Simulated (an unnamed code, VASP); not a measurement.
# Cross-check of AlP between VASP and the unnamed code, part 2 of 2

One calculation is typed for both programs; each brings its own data sets and cutoff. How far apart do they land?  The cell comes out of the VASP series on this material, whose earlier steps may have relaxed, scaled or displaced it; both programs get it as it stands.

VASP 6.6.1 and the unnamed code.

So far. Step 4 (Side by side): The walks stopped with -0.02 GPa left in the unnamed code and -0.01 GPa in VASP; each walk ends within a tolerance, so the volume difference is uncertain by about these residues over the bulk modulus, most in soft cells.

**5. VASP: relaxation of cell and atoms, PBE**

Level of this step: PBE; plane waves and PAW (P, Al) (VASP).

The relaxed volume is the usual yardstick between codes: its relative difference is about their pressure difference at one cell divided by the bulk modulus. The cell compared in this pair holds 42.21 Å³, against 40.14 Å³ for the pair before.

The input, INCAR:

```
SYSTEM = AlP
PREC = Accurate
ENCUT = 450
EDIFF = 1E-06
NELM = 100
ISMEAR = 0
SIGMA = 0.03
LREAL = .FALSE.
ALGO = Normal
GGA = PE
NBANDS = 10
LORBIT = 11
LWAVE = .FALSE.
LCHARG = .FALSE.
KPAR = 8
IBRION = 2
NSW = 50
ISIF = 3
EDIFFG = -0.006
```

The input, POSCAR:

```
AlP
1.0
    0.0000000000      2.7635793733      2.7635793733
    2.7635793733      0.0000000000      2.7635793733
    2.7635793733      2.7635793733      0.0000000000
P Al
1 1
Direct
    0.2500000000      0.2500000000      0.2500000000
    0.0000000000      0.0000000000      0.0000000000
```

The input, KPOINTS:

```
Automatic mesh
0
Gamma
8 8 8
0 0 0
```

Potentials, in the order of the species: P and Al (PBE family, release 64).

Launch:

```sh
$ mpirun -np 8 vasp_std
```

Numbers of over 12 decimals in the logs are rounded to 6 here.

Output:

```text
[banner, memory and clock lines left out]
running    8 mpi-ranks, on    1 nodes
[...]
[... a notice as in an earlier step ...]

 LDA part: xc-table for (Slater+PW92), standard interpolation
 POSCAR, INCAR and KPOINTS ok, starting setup
[...]
entering main loop
       N       E                     dE             d eps       ncg     rms          rms(c)
DAV:   1     0.103574537225E+02    0.10357E+02   -0.28421E+03   596   0.533E+02
DAV:   2    -0.988887462132E+01   -0.20246E+02   -0.19741E+02   762   0.848E+01
DAV:   3    -0.107068365122E+02   -0.81796E+00   -0.81658E+00   732   0.174E+01
DAV:   4    -0.107134337970E+02   -0.65973E-02   -0.65966E-02   732   0.188E+00
[...]
DAV:  10    -0.103752444597E+02   -0.18008E-03   -0.29190E-04   638   0.966E-02    0.168E-02
DAV:  11    -0.103752455718E+02   -0.11121E-05   -0.31379E-05   784   0.249E-02    0.823E-03
DAV:  12    -0.103752463629E+02   -0.79115E-06   -0.14797E-06   622   0.809E-03
   1 F= -.10375246E+02 E0= -.10375246E+02  d E =-.103752E+02
[...]
DAV:   4    -0.103763237929E+02    0.33927E-04   -0.70448E-05   638   0.493E-02    0.479E-02
DAV:   5    -0.103763103959E+02    0.13397E-04   -0.20519E-05   636   0.228E-02    0.189E-02
DAV:   6    -0.103763112688E+02   -0.87292E-06   -0.10456E-06   344   0.671E-03
   2 F= -.10376311E+02 E0= -.10376311E+02  d E =-.106491E-02
 trial-energy change:   -0.001065  1 .order   -0.000987   -0.004366    0.002393
 step:   0.6615(harm=  0.6460)  dis= 0.00000  next Energy=   -10.376713 (dE=-0.147E-02)
[...]
N       E                     dE             d eps       ncg     rms          rms(c)
DAV:   1    -0.103771548992E+02   -0.84450E-03   -0.10672E-02   618   0.509E-01    0.116E-01
DAV:   2    -0.103767986554E+02    0.35624E-03   -0.83083E-04   626   0.133E-01    0.652E-02
DAV:   3    -0.103767253983E+02    0.73257E-04   -0.26925E-04   684   0.724E-02    0.194E-02
DAV:   4    -0.103767193890E+02    0.60094E-05   -0.80176E-06   636   0.166E-02    0.156E-02
DAV:   5    -0.103767156002E+02    0.37887E-05   -0.23574E-06   578   0.772E-03    0.623E-03
DAV:   6    -0.103767153193E+02    0.28096E-06   -0.11411E-07   302   0.224E-03
   3 F= -.10376715E+02 E0= -.10376715E+02  d E =-.146896E-02
[...]
reached required accuracy - stopping structural energy minimisation
```

From OUTCAR (step 5):

```text
  Total        0.0019313      0.0019313      0.0019313     -0.0000000      0.0000000     -0.0000000
  in kB        0.0741687      0.0741687      0.0741687     -0.0000000      0.0000000     -0.0000000
  external PRESSURE =       0.0741687 kB  Pullay stress =       0.0000000 kB

 POSITION                                       TOTAL-FORCE (eV/Angst)
 -----------------------------------------------------------------------------------
      1.37637      1.37637      1.37637        -0.000000      0.000000      0.000000
      0.00000      0.00000      0.00000         0.000000     -0.000000     -0.000000
 -----------------------------------------------------------------------------------
    total drift:                               -0.000001     -0.000001     -0.000001

  FREE ENERGIE OF THE ION-ELECTRON SYSTEM (eV)
  ---------------------------------------------------
  free  energy   TOTEN  =       -10.3767153193 eV

  energy  without entropy=      -10.3767153193  energy(sigma->0) =      -10.37671532

[... 2 parts as in an earlier step ...]

[... 2 further parts left out ...]
[key lines of the parts left out:]
E-fermi :   4.5082
```

**6. The unnamed code: relaxation of cell and atoms, PBE**

The same cell, functional, mesh and smearing now go to the unnamed code, which takes its cutoff from its data sets.

The input, input.yaml:

```yaml
crystal:
  lattice:
    - [0.0, 2.7635793733, 2.7635793733]
    - [2.7635793733, 0.0, 2.7635793733]
    - [2.7635793733, 2.7635793733, 0.0]
  atoms:
    - { symbol: P, position: [0.25, 0.25, 0.25] }
    - { symbol: Al, position: [0.0, 0.0, 0.0] }
hamiltonian:
  xc: pbe
  pseudopotentials: { kind: paw }
kpoints:
  mp_grid: { grid: [8, 8, 8] }
scf:
  occupations: { method: gaussian, width: 0.03 }
relax:
  f_tol: 0.01
  max_steps: 60
  cell: { stress_tol: 0.05 }
output:
  forces: true
  stress: true
```

Launch:

```sh
$ dft run input.yaml --threads 4 --pin off --max-ram 9216MiB --backend cpu --events-out ev --progress --plain --runs-dir out
```

Output:

```text
[...]
Crystal: 2 atoms, lattice volume = 42.213 Å³
Basis set: ecut = 420 eV, 869 PW (Γ), exchange–correlation on 54×54×54 points (8 copies of the dense FFT grid, shifted against one another)
Bands: 8, of which v1, the nominal top of the filled ones, is band 4 counted from 1 (3 counted from 0)
Symmetry: 24 space group operations
[...]
k-points: 29 of 512 (time reversal used)
[...]
-0.000000      -0.000516       0.000000
        0.000000       0.000000      -0.000516
  P = ⅓ Tr σ = -0.0005 GPa (-0.005 kbar)
--- Relaxed structure (3 steps of the walk, 3 accepted, 1 SCFs on fresh bases) ---
[...]
cell:  # Å, volume = 41.7706 Å³
    - [0, 2.753892, 2.753892]
    - [2.753892, 0, 2.753892]
    - [2.753892, 2.753892, 0]
  atoms:
    - { symbol: P, position: [0.250000, 0.250000, 0.250000] }
    - { symbol: Al, position: [0, 0, 0] }
[key lines of the parts left out:]
SCF converged after 5 iterations
Free energy (F): -1294.443302 eV
Fermi energy:    5.612217 eV
```

Run time: 1.5 s. Hardware: 4 threads of Arm Neoverse V1, shared host; peak memory 0.3 GiB; 4.8 s of CPU time.

**7. Differences**

What differs besides the data sets and the points named for the pairs above, as far as they apply: VASP leaves aspherical gradient terms in its spheres out (LASPH is not set), the unnamed code keeps them. Total energies have different zeros and are not compared.

The two programs side by side:

```csv
quantity,unnamed code,VASP,difference
volume (Å³),41.77,41.72,+0.12 %
"edge a after relaxation, in the typed setting (Å)",3.895,3.893,+0.04 %
```

The walks stopped with 0.00 GPa left in the unnamed code and 0.01 GPa in VASP; each walk ends within a tolerance, so the volume difference is uncertain by about these residues over the bulk modulus, most in soft cells.

**8. Outcome**

| Quantity | Value |
| --- | --- |
| difference in volume (relaxation of cell and atoms, LDA) | -0.048 % |
| difference in volume (relaxation of cell and atoms, PBE) | 0.12 % |

In words: The difference in volume is 0.12 % (relaxation of cell and atoms, PBE), within the 1.2 % picked in this series as the mark of a large difference, as far as the stopping tolerances let one tell. Differences of this kind measure data sets and numerical settings, not the functional's error against experiment.

[Lines on the potential files, build, host, timing and source positions are cut from VASP's logs without a mark.]

[Logs are printed without paths, hosts, clocks, repeated set-up lines and the standing remarks that a program may print on its own settings, such as how far it seeks lower states.]

[Hosts, paths, dates, database ids (printed as entryN), source tags and the programs' standing remarks are cut or masked in the printed files.]
